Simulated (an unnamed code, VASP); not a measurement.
# BeS: VASP beside the unnamed code, part 2 of 2

Aim: how closely do two programs agree when they are given the same cell, functional and k mesh? The cell is taken from a series of runs on this material, whose earlier steps may have relaxed, scaled, displaced or heated it; both programs get it as it stands.

VASP 6.6.1 and the unnamed code.

So far: The starting structure; VASP: zone-centre phonons, LDA.

**3. The unnamed code: zone-centre phonons, LDA**

Level of this step: the unnamed code beside VASP: Kohn-Sham DFT, plane waves, LDA (unnamed code).

The unnamed code runs on its default PAW (the set named soft_2) files.

The same cell, functional (in two slightly different forms) and mesh now go to the unnamed code, which takes its cutoff from its data sets.

input.yaml

```yaml
crystal:
  lattice:
    - [0.0, 2.3861499714, 2.3861499714]
    - [2.3861499714, 0.0, 2.3861499714]
    - [2.3861499714, 2.3861499714, 0.0]
  atoms:
    - { symbol: Be, position: [0.0, 0.0, 0.0] }
    - { symbol: S, position: [0.25, 0.25, 0.25] }
kpoints:
  mp_grid: { grid: [8, 8, 8] }
hamiltonian:
  xc: lda
scf:
  occupations: { method: fixed }
output:
  eigenvalues: true
phonons:
  method: dfpt
  dielectric: true
  rigid_motions: translations
  qmesh: [4, 4, 4]
  temperatures: { t_max: 1000, t_step: 50 }
  qpath:
    path:
      - [[0.0, 0.0, 0.0], [-0.5, -0.5, 0.0], [-0.375, -0.375, 0.25]]
      - [[-0.375, 0.0, 0.375], [0.0, 0.0, 0.0], [0.0, 0.0, 0.5], [-0.5, -0.25, 0.25], [-0.5, -0.5, 0.0]]
    npoints: 10
```

On the command line:

```
$ dft run input.yaml --threads 4 --pin off --max-ram 16384MiB --backend cpu --events-out ev --progress --plain --runs-dir out
```

Numbers of over 12 decimals in the logs are rounded to 6 here.

What it wrote:

```text
Warning: phonons: the dynamical matrix that this run interpolates holds no multipole term above the dipole-dipole one, and a site of this crystal is no centre of inversion, so its interpolated transverse optical and acoustic branches and sound speeds can stay off near Gamma, and the density of states and the thermodynamics with them. What a run solves at a wave vector of phonons.qpoints, Gamma apart, where the deck admits one, is free of this, and under fd what a larger phonons.supercell samples
Engine: dft, aarch64-unknown-linux-gnu
Pseudopotentials: kind: paw
Pseudopotential: Be, paw, valence charge 2, recommended cutoff 420 eV (normal), Be.paw
Pseudopotential: S, paw, valence charge 6, recommended cutoff 420 eV (normal), S.paw
Functional definition: SPW92
  exchange = slater_x
  correlation = pw_c
Crystal: 2 atoms, lattice volume = 27.172 Å³
Basis set: ecut = 420 eV, 531 PW (Γ), exchange–correlation on 48×48×48 points (8 copies of the dense FFT grid, shifted against one another)
Bands: 8, of which v1, the nominal top of the filled ones, is band 4 counted from 1 (3 counted from 0)
Symmetry: 24 space group operations
k-points: 95 of 512 (irreducible under 4 space group operations, time reversal used)
Non-local potential: Be, projectors of the file, l = 0: 2, l = 1: 2, l = 2: 1
Non-local potential: S, projectors of the file, l = 0: 2, l = 1: 2, l = 2: 2
PAW form: soft (Blöchl's): semilocal exchange-correlation on the pseudo side does not see the compensation charge
PAW frozen core: Be, regenerated for the run's functional, and the local potential with it (the file was generated under x = pbe(κ = 0.804, μ = 0.219515), c = pbe(β = 0.066725))
PAW frozen core: S, regenerated for the run's functional, and the local potential with it (the file was generated under x = pbe(κ = 0.804, μ = 0.219515), c = pbe(β = 0.066725))
PAW one-centre angular grid: Be, 110 points (default); XC on 64 Gauss nodes
PAW one-centre angular grid: S, 110 points (default); XC on 64 Gauss nodes
Initial density: superposition of atomic densities (neutral atoms: chi_scale 0, normalization atom), corrected by the library's trained network
Initial wavefunctions: pseudopotential atomic-orbital guess
Functional: x = slater, c = lda
SCF iter   1: F=—  HF=-960.017931 eV  |F-HF|=—  |Δ(HF+E_count)|=         —  Δρ=4.69e-3  dr2=3.64e-3  ethr=1.77e-3  ⟨swp⟩=4.5  Hψ=5483  notcnv=0  defer=149
preconditioner: auto → none  [insulator: Δε(μ)=2.765 eV  Ē_g=12.936 eV  n_scr=0 (ndim 8)  ℏωp=20.1 eV  f_vac=0.000  ε∞_Penn≈3.4]
SCF iter   2: F=—  HF=-960.017062 eV  |F-HF|=—  |Δ(HF+E_count)|=   8.69e-4  Δρ=2.23e-3  dr2=7.59e-4  ethr=4.54e-5  ⟨swp⟩=1.1  Hψ=1528  notcnv=0  defer=149
SCF iter   3: F=—  HF=-960.016891 eV  |F-HF|=—  |Δ(HF+E_count)|=   1.71e-4  Δρ=3.36e-4  dr2=3.81e-5  ethr=9.49e-6  ⟨swp⟩=2.4  Hψ=1035  notcnv=0  defer=179
SCF iter   4: F=—  HF=-960.016876 eV  |F-HF|=—  |Δ(HF+E_count)|=   1.47e-5  Δρ=5.48e-5  dr2=5.47e-7  ethr=4.77e-7  ⟨swp⟩=2.3  Hψ=1085  notcnv=0  defer=8
SCF iter   5: F=—  HF=-960.016877 eV  |F-HF|=—  |Δ(HF+E_count)|=   8.92e-7  Δρ=1.08e-5  dr2=2.50e-8  ethr=6.84e-9  ⟨swp⟩=1.7  Hψ=838  notcnv=0
SCF iter   6: F=—  HF=-960.016877 eV  |F-HF|=—  |Δ(HF+E_count)|=   2.09e-9  Δρ=2.88e-6  dr2=2.90e-9  ethr=3.13e-10  ⟨swp⟩=2.1  Hψ=1081  notcnv=0
SCF iter   7: F=—  HF=-960.016877 eV  |F-HF|=—  |Δ(HF+E_count)|=   1.03e-9  Δρ=7.33e-7  dr2=1.78e-10  ethr=3.63e-11  ⟨swp⟩=2.0  Hψ=1087  notcnv=0
SCF iter   8: F=-960.016877 eV  HF=-960.016877 eV  |F-HF|=2.50e-12  |Δ(HF+E_count)|=  6.43e-11  Δρ=1.01e-7  dr2=3.36e-12  ethr=1.25e-12  ⟨swp⟩=6.9  Hψ=4185  notcnv=0
SCF 1 converged in 8 iterations: F = -960.016877 eV  dr2 = 3.36e-12
  greatest PAW one-centre occupation: 0.839 electrons in one spin orbital (limit 2), on the S atom at site 1 (counted from 0), in its partial waves of l = 0
DFPT response loops at Γ: preconditioner auto → none (the input reference at scf.mixing.eps_inf says where Resta's filter doesn't serve); β = 0.50; Broyden in place of MSR1
── the response to a field inside a basis, on 8×8×8 k-points: an SCF that follows is theirs, and a resumed run solves both again ──
Bands: 5, of which v1, the nominal top of the filled ones, is band 4 counted from 1 (3 counted from 0)
k-points: 60 of 512 (irreducible under 6 space group operations, time reversal used)
Initial density: handed on by an earlier stage of this run
Initial wavefunctions: pseudopotential atomic-orbital guess (no wavefunctions were taken with the density)
Eigensolver: Dense (60 Hₖ)
SCF iter   1: F=—  HF=-960.016799 eV  |F-HF|=—  |Δ(HF+E_count)|=         —  Δρ=1.19e-4  dr2=5.61e-7  ethr=1.00e-1
preconditioner: auto → none  [insulator: Δε(μ)=3.055 eV  Ē_g=10.518 eV  n_scr=0 (ndim 8)  ℏωp=20.1 eV  f_vac=0.000  ε∞_Penn≈4.7]
SCF iter   2: F=—  HF=-960.016799 eV  |F-HF|=—  |Δ(HF+E_count)|=   4.28e-7  Δρ=6.03e-5  dr2=1.34e-7  ethr=7.01e-9
SCF iter   3: F=-960.016799 eV  HF=-960.016799 eV  |F-HF|=6.99e-9  |Δ(HF+E_count)|=   1.55e-7  Δρ=5.41e-6  dr2=9.51e-9  ethr=1.68e-9
SCF 1 converged in 3 iterations: F = -960.016799 eV  dr2 = 9.51e-9
DFPT response loops at Γ: mixed as the last ones told, above
NSCF: frozen V_eff on 29 k-points
NSCF: frozen V_eff on 576 k-points
[...]
Internal energy: -960.016877 eV  (E = F + TS)
E sigma→0 (E₀):  -960.016877 eV
Fermi energy:    5.735403 eV
--- Per-component energies (eV) ---
  E_band       = 3.156054
  E_kinetic    = 130.204474
  E_local      = -111.560464  (includes V_loc(G=0)·N_el)
  E_nonlocal   = 34.160002
  E_hartree    = 33.739088
  E_xc         = -116.932810
  E_vxc        = -109.957799  (∫ρ·V_xc dr)
  E_paw        = -624.092465  (= ΣΔE_a)
  E_vpaw       = -7.168349  (= ΣTr[D̂ρ^β])
  E_aug_tail   = 0.000001  (compensation charges beyond the density's cutoff)
  E_ewald      = -305.718188
  E_core_change = 0.183485  (= ΣΔE_core)
  E_smearing   = -0.000000  (= −TS)
  E_closure    = 0.000000  (closes the sum)
  Σ components = -960.016877   (vs F -960.016877, Δ=0.00e0)
--- Band table (eV; the first three rows and the last of 95) ---
  k-point 0: bands = ["-8.2681", "5.7354", "5.7354", "5.7354", "11.2267", "11.2267", "11.2267", "11.8078"]
  k-point 1: bands = ["-8.0782", "4.4572", "5.5159", "5.5159", "11.2561", "11.6068", "11.6068", "13.0727"]
  k-point 2: bands = ["-7.5511", "2.2307", "5.0857", "5.0857", "11.2653", "12.1706", "12.1706", "15.1766"]
  k-point 94: bands = ["-5.8442", "1.3025", "1.5429", "2.0870", "12.0721", "13.5919", "14.1607", "14.7648"]
--- Phonons (Γ-DFPT): 2 representative perturbations + reference, on 95 of 512 k-points (Σ response iterations 5) ---
  k mesh reduced under 4 symmetry operations, with k and −k counted as one. Each operation leaves every solved perturbation unchanged. A smaller set is not considered because the run solves the response to a homogeneous field
  ASR residual: 7.192e-5 → 0.000e0 eV/Å²; symmetrization residual: 5.292e-8 eV/Å²
  ASR residual per site (eV/Å²): 1.18e-5 7.19e-5
  Γ frequencies (cm⁻¹): 0.00 0.00 0.00 605.73 605.73 605.73
  ε∞ (high-frequency dielectric tensor):
        5.457566     0.000000    -0.000000
        0.000000     5.457566     0.000000
       -0.000000     0.000000     5.457566
  ε⁰ (static dielectric tensor: ions relaxed, cell fixed):
        7.078907    -0.000000    -0.000000
       -0.000000     7.078907     0.000000
       -0.000000     0.000000     7.078907
  ε⁰ − ε∞ (ionic part):
        1.621341    -0.000000     0.000000
       -0.000000     1.621341     0.000000
        0.000000     0.000000     1.621341
  softest optical mode at Γ: 605.73 cm⁻¹; the repairs (sum rule, projections) moved no ω² at Γ by more than (0.79 cm⁻¹)²
  Born effective charges Z* (e; rows j = field, columns β = displacement):
    site 0:
         1.52016   -0.00000    0.00000
        -0.00000    1.52016    0.00000
         0.00000   -0.00000    1.52016
    site 1:
        -1.52016    0.00000   -0.00000
         0.00000   -1.52016   -0.00000
        -0.00000    0.00000   -1.52016
  Z* charge neutrality: 6.835e-5 e pre-enforcement
  solved inside a basis spanned on kpoints, on 8×8×8 k-points, its susceptibility summed on 12×12×12: ε∞ is read to err by 1.4e-2, Z* by 6.5e-3 e (field_mesh: kpoints solves on kpoints); Z* is corrected for what the basis lacks
  optical modes at Γ without the LO–TO term, one row a degenerate level:
      ω (cm⁻¹)  modes    IR ((D/Å)²/amu)
        605.73      3            22.7362
  optical modes at Γ + LO–TO along q̂ = [1.0000, 0.0000, 0.0000]:
      ω (cm⁻¹)  modes    IR ((D/Å)²/amu)
        605.73      2            15.1574
        689.86      1             7.5787
  optical modes at Γ + LO–TO along q̂ = [0.0000, 1.0000, 0.0000]:
      ω (cm⁻¹)  modes    IR ((D/Å)²/amu)
        605.73      2            15.1574
        689.86      1             7.5787
  optical modes at Γ + LO–TO along q̂ = [0.0000, 0.0000, 1.0000]:
      ω (cm⁻¹)  modes    IR ((D/Å)²/amu)
        605.73      2            15.1574
        689.86      1             7.5787
--- Phonons (arbitrary-q DFPT): 8 irreducible q on the 4×4×4 mesh ---
  q = [0.0000, 0.0000, 0.0000] (star 1, of the zone-centre solve; hermiticity 1.12e-8, symmetrization 3.56e-15): -0.00 -0.00 0.00 605.73 605.73 605.73
  q = [0.0000, 0.0000, 0.2500] (star 8, 2 solved perturbations on 288 of 512 k-point pairs; hermiticity 2.88e-8, symmetrization 3.18e-14): 124.52 124.52 262.66 593.63 593.63 668.80
  q = [0.0000, 0.0000, -0.5000] (star 4, 2 solved perturbations on 150 of 512 k-point pairs; hermiticity 5.13e-7, symmetrization 1.24e-7): 161.50 161.50 379.92 589.30 589.30 640.87
  q = [0.0000, 0.2500, 0.2500] (star 6, 4 solved perturbations in 528 linear systems a pass and spin channel, the states on 164 of 512 k-point pairs; hermiticity 2.06e-8, symmetrization 6.31e-15): 173.86 173.86 266.82 575.38 575.38 687.07
  q = [0.0000, 0.2500, -0.5000] (star 24, 4 solved perturbations in 1600 linear systems a pass and spin channel, the states on 512 of 512 k-point pairs; hermiticity 1.21e-8, symmetrization 1.17e-10): 205.04 262.21 347.59 568.45 574.30 639.81
  q = [0.0000, 0.2500, -0.2500] (star 12, 4 solved perturbations in 904 linear systems a pass and spin channel, the states on 288 of 512 k-point pairs; hermiticity 3.05e-8, symmetrization 6.70e-15): 181.20 258.31 319.20 579.44 586.80 625.57
  q = [0.0000, -0.5000, -0.5000] (star 3, 4 solved perturbations in 308 linear systems a pass and spin channel, the states on 95 of 512 k-point pairs; hermiticity 9.84e-9, symmetrization 9.29e-10): 228.45 228.45 383.70 556.10 556.10 684.50
  q = [0.2500, -0.5000, -0.2500] (star 6, 4 solved perturbations in 502 linear systems a pass and spin channel, the states on 164 of 512 k-point pairs; hermiticity 6.23e-7, symmetrization 3.11e-7): 272.31 282.37 341.44 563.07 586.81 601.25
  sum rule: each row above includes the acoustic sum rule's correction from the zone centre's row sums; it moved no ω² by more than (0.78 cm⁻¹)²
  mesh force constants: q→R imaginary residual 1.39e-18; ASR residual 7.192e-5 → 0.000e0 eV/Å²; symmetrization residual 7.105e-15 eV/Å²
  interpolated dispersion: 63 rows × 6 modes
  density of states and harmonic sums: on the 24×24×24 q-mesh, interpolated from the force constants of a 4×4×4 supercell (with the dipole–dipole term)
  largest difference from the sums on the solved wave vectors: F 8.54e-3 eV, S 1.26e-5 and C_V 4.00e-6 eV/K
  zero-point energy: 0.157506 eV/cell   skipped modes (ω ≤ 0): 3   left out of the sums: 3.62e-5 of the cell's modes: C_V's classical limit lies that fraction below 3 k_B per atom; for a crystal, a wire or a layer, F and S can be off by more, and a phonons.interpolated_qmesh denser along its periods is the remedy for the sampling
[key lines of the parts left out:]
SCF converged after 8 iterations
Free energy (F): -960.016877 eV
```

The job ended after 17 s (4 threads of Arm Neoverse V2, shared host; peak memory 0.57 GiB).

**4. Comparison**

Known differences besides the potentials themselves: fixed occupations in the unnamed code, narrow Gaussian smearing in VASP; VASP's run holds the zone centre alone; VASP's response is taken on the typed mesh, the unnamed code refines its own for the field response alone; the cutoff is 420 eV in the unnamed code and 600 eV in VASP; VASP's log shows a relativistic correction to its local exchange, the unnamed code's none. Total energies have different zeros and are not compared.

Compared:

```
                                     quantity  unnamed  VASP  difference
                                        ε∞ xx    5.46   5.49     -0.57 %
                                        ε∞ yy    5.46   5.49     -0.57 %
                                        ε∞ zz    5.46   5.49     -0.57 %
Born charge of Be1 (mean of the diagonal) (e)    1.52   1.53       -0.01
 Born charge of S2 (mean of the diagonal) (e)   -1.52  -1.53       +0.01
                   optical mode 1 to 3 (cm⁻¹)   605.7  602.7     +0.49 %
```

Modes are paired by rising frequency, not by their patterns, so a pair may set unlike modes beside each other; they are those without the splitting of longitudinal modes.

**5. What came out**

```
r.m.s. difference of the optical zone-centre modes, each program's sorted by frequency (zone-centre phonons, LDA) : 3.0 cm⁻¹
difference in ε∞ xx (zone-centre phonons, LDA)                                                                    : -0.6 %
```

What this shows: The r.m.s. difference of the optical zone-centre modes, each program's sorted by frequency is 3.0 cm⁻¹ (zone-centre phonons, LDA). Among the rows given in per cent, the largest difference of the zone-centre phonons, LDA pair is in ε∞ xx, -0.6 %. How closely two codes agree says nothing of how well the functional describes the real material.

[Lines on the potential files, build, host, timing and source positions are cut from VASP's logs without a mark.]

[Logs are printed without paths, hosts, clocks, repeated set-up lines and the standing remarks that a program may print on its own settings, such as how far it seeks lower states.]

[Hosts, paths, dates, database ids (printed as entryN), source tags and the programs' standing remarks are cut or masked in the printed files.]

[VASP runs that did not converge can be left out without a line of their own.]
